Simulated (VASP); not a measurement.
# ZrVSi (P4/nmm) in VASP: further runs, part 2 of 2

VASP 6.6.1. The steps go on from the part before.

### 4 Relaxation of shape and atoms at fixed volume, PBEsol (14.02 Å³/atom)

This run uses another cell than the first one, of 14.02 Å³/atom.

INCAR

```
SYSTEM = ZrVSi
PREC     = Accurate       ! precision mode
ENCUT    = 600            ! plane-wave cutoff, eV
EDIFF    = 1E-7           ! SCF threshold, eV
ISMEAR   = 0              ! smearing method
SIGMA    = 0.1            ! smearing width, eV
LREAL    = .False.        ! projectors in reciprocal space
LASPH    = .True.         ! aspherical terms in the spheres
NELM     = 60             ! most SCF steps
ALGO     = Fast           ! electronic algorithm
ISIF     = 4              ! what is computed and relaxed
LWAVE    = .False.        ! write WAVECAR
LCHARG   = .False.        ! write CHGCAR
GGA      = PS             ! functional
IBRION   = 2              ! ionic algorithm
NSW      = 50             ! ionic steps
EDIFFG   = -0.01          ! ionic threshold
```

KPOINTS

```
Automatic mesh
0
Gamma
  10 10 6
  0 0 0
```

POSCAR

```
ZrVSi
1.0
    3.4921247817      0.0000000000      0.0000000000
    0.0000000000      3.4921247817      0.0000000000
    0.0000000000      0.0000000000      6.8966833288
Zr V Si
2 2 2
Direct
    0.5000000000      0.0000000000      0.6394950645
    0.0000000000      0.5000000000      0.3605049355
    0.0000000000      0.0000000000      0.0000000000
    0.5000000000      0.5000000000      0.0000000000
    0.5000000000      0.0000000000      0.2480769692
    0.0000000000      0.5000000000      0.7519230308
```

Potentials or basis: VASP PAW PBE potentials, release 64 (Zr_sv, V_sv, Si).

On the command line:

```bash
$ cat potpaw_PBE.64/Zr_sv/POTCAR potpaw_PBE.64/V_sv/POTCAR potpaw_PBE.64/Si/POTCAR > POTCAR
$ mpirun -np 1 vasp_std > vasp.out
```

OUTCAR:

```text
SYSTEM = ZrVSi
   PREC = Accurate
   ENCUT = 600
   EDIFF = 1E-7
   ISMEAR = 0
   LREAL = .False.
   LASPH = .True.
   NELM = 60
   ISIF = 4
   GGA = PS
   IBRION = 2
   NSW = 50
   EDIFFG = -0.01

 ion  position               nearest neighbor table
   1  0.500  0.000  0.639-   6 2.59   6 2.59   6 2.59   6 2.59   5 2.70   3 3.04   3 3.04   4 3.04
                             4 3.04   2 3.13   2 3.13   2 3.13   2 3.13
   2  0.000  0.500  0.361-   5 2.59   5 2.59   5 2.59   5 2.59   6 2.70   3 3.04   4 3.04   4 3.04
                             3 3.04   1 3.13   1 3.13   1 3.13   1 3.13
   3  0.000  0.000  0.000-   5 2.44   6 2.44   6 2.44   5 2.44   4 2.47   4 2.47   4 2.47   4 2.47
                             1 3.04   2 3.04   2 3.04   1 3.04
   4  0.500  0.500  0.000-   5 2.44   6 2.44   5 2.44   6 2.44   3 2.47   3 2.47   3 2.47   3 2.47
                             2 3.04   1 3.04   2 3.04   1 3.04
   5  0.500  0.000  0.248-   3 2.44   4 2.44   4 2.44   3 2.44   2 2.59   2 2.59   2 2.59   2 2.59
                             1 2.70
   6  0.000  0.500  0.752-   3 2.44   4 2.44   3 2.44   4 2.44   1 2.59   1 2.59   1 2.59   1 2.59
                             2 2.70

  LATTYP: Found a simple tetragonal cell.
 ALAT       =     3.4921247817
[... 244 lines left out ...]

 E-fermi :  11.3281     XC(G=0): -12.6545

 val. band max:       11.3272993890   @ k =   0.5000   0.1000   0.3333
 cond. band min:      11.3593538986   @ k =   0.4000   0.1000   0.5000
 fundamental gap:      0.0320545096
 Fermi energy:        11.3280542783

 k-point     1 :       0.0000    0.0000    0.0000
  band No.  band energies     occupation
      1     -52.1881      2.00000
      2     -51.8862      2.00000
      3     -36.3313      2.00000
      4     -36.1963      2.00000
      5     -26.4617      2.00000
      6     -26.4617      2.00000
[... 877 lines left out ...]
     33      13.3035      0.00000
     34      13.4729      0.00000

 [... further k-points ...]
[... 5 lines left out ...]
  --------------------------------------------------------------------------------------
  -------------------------------------------------------------------------------------
  Total       14.5278303     14.5278303     14.4663977      0.0000000      0.0000000      0.0000000
  in kB      276.7524975    276.7524975    275.5822174      0.0000000      0.0000000      0.0000000
  external PRESSURE =     276.3624041 kB  Pullay stress =       0.0000000 kB

 VOLUME and BASIS-vectors are now :
 -----------------------------------------------------------------------------
  energy-cutoff  :      600.00
  volume of cell :       84.10
      direct lattice vectors                 reciprocal lattice vectors
     3.489822332  0.000000000 -0.000000000     0.286547539  0.000000000  0.000000000
     0.000000000  3.489822332  0.000000000     0.000000000  0.286547539  0.000000000
    -0.000000000  0.000000000  6.905786660     0.000000000  0.000000000  0.144806095

 POSITION                                       TOTAL-FORCE (eV/Angst)
 -----------------------------------------------------------------------------------
      1.74491      3.48982      4.41303         0.000000     -0.000000     -0.007515
     -0.00000      1.74491      2.49275        -0.000000     -0.000000      0.007515
      3.48982      3.48982     -0.00000        -0.000000      0.000000      0.000000
      1.74491      1.74491     -0.00000        -0.000000      0.000000      0.000000
      1.74491      3.48982      1.71809        -0.000000      0.000000      0.003799
      3.48982      1.74491      5.18769         0.000000     -0.000000     -0.003799
 -----------------------------------------------------------------------------------
    total drift:                                0.000000      0.000000     -0.000000

  FREE ENERGIE OF THE ION-ELECTRON SYSTEM (eV)
  ---------------------------------------------------
  free  energy   TOTEN  =       -52.8753124736 eV

  energy  without entropy=      -52.8626735141  energy(sigma->0) =      -52.86899299

 reached required accuracy - stopping structural energy minimisation
```

CONTCAR:

```text
ZrVSi
   1.00000000000000
     3.4898223321857622    0.0000000000000000   -0.0000000000000000
     0.0000000000000000    3.4898223321857622    0.0000000000000000
    -0.0000000000000000    0.0000000000000000    6.9057866595315396
  Zr              V               Si
     2     2     2
Direct
     0.5000000000000000    1.0000000000000000    0.6390339422677207
     0.0000000000000000    0.5000000000000000    0.3609660577322794
     1.0000000000000000    1.0000000000000000    0.0000000000000000
     0.5000000000000000    0.5000000000000000    0.0000000000000000
     0.5000000000000000    1.0000000000000000    0.2487904209179397
     1.0000000000000000    0.5000000000000000    0.7512095790820603

  0.00000000E+00  0.00000000E+00  0.00000000E+00
  0.00000000E+00  0.00000000E+00  0.00000000E+00
  0.00000000E+00  0.00000000E+00  0.00000000E+00
  0.00000000E+00  0.00000000E+00  0.00000000E+00
  0.00000000E+00  0.00000000E+00  0.00000000E+00
  0.00000000E+00  0.00000000E+00  0.00000000E+00
```

It took 38 min on 1 thread of Oxide Virtual Turin-like, shared host; peak memory 0.38 GiB.

What came out:

| Quantity | Value |
| --- | --- |
| Free energy | -52.8753 eV |
| Energy gained by relaxing | 0.1 meV/atom |
| Ionic steps | 2 |
| Pressure after relaxing | 27.6 GPa |
| Largest force after relaxing | 0.008 eV/Å |
| Band gap on the k mesh | zero (bands 29 and 30 overlap by 1.30 eV) |

Forces on the atoms (eV/Å):
```
Zr   0.000  0.000 -0.008
Zr   0.000  0.000  0.008
V    0.000  0.000  0.000
V    0.000  0.000  0.000
Si   0.000  0.000  0.004
Si   0.000  0.000 -0.004
```

The path:
```tsv
step	energy change (eV)	largest force (eV/Å)	pressure (GPa)	volume (Å³)
1	0.0000	0.1020	27.74	84.10
2	-0.0009	0.0075	27.64	84.10
```

Final structure:
```xyz
6
Lattice="3.4898 0.0000 0.0000 0.0000 3.4898 0.0000 0.0000 0.0000 6.9058" Properties=species:S:1:pos:R:3 pbc="T T T"
Zr    1.7449    3.4898    4.4130
Zr    0.0000    1.7449    2.4928
V     3.4898    3.4898    0.0000
V     1.7449    1.7449    0.0000
Si    1.7449    3.4898    1.7181
Si    3.4898    1.7449    5.1877
```

Caveat: the PAW data sets were made with another functional, which shifts forces and pressure a little.

### 5 The runs side by side

| task | cell | cutoff (eV) | gap on the mesh (eV) | pressure (GPa) | largest force (eV/Å) |
| --- | --- | --- | --- | --- | --- |
| relaxation of cell and atoms | relaxed to -2 GPa from a = 3.673, b = 3.673, c = 7.224 Å, 6 atoms, atomic positions A | 600 | none | -2.0 | - |
| single point | a = 3.770, b = 3.770, c = 7.395 Å, 6 atoms, atomic positions B | 520 | none | -12.8 | 0.01 |
| relaxation of shape and atoms at fixed volume | relaxed from a = 3.492, b = 3.492, c = 6.897 Å, 6 atoms, atomic positions C | 600 | none | 27.6 | 0.01 |

Alike in all rows: level PBEsol; potentials or basis VASP PAW PBE potentials, release 64 (Zr_sv, V_sv, Si); no spin polarisation; k mesh 10 × 10 × 6; smearing gaussian 0.1 eV.

Caveats: the PAW data sets were made with another functional, which shifts forces and pressure a little; the cell is relaxed towards a set pressure, so the run minimises the enthalpy, not the energy (at least some runs); the cell stands under tension (at least some runs).

Total energies depend on the potentials used, so only differences within one code and one set of settings carry meaning.

The gap in the log of VASP goes by the Fermi energy; the results here count the filled bands.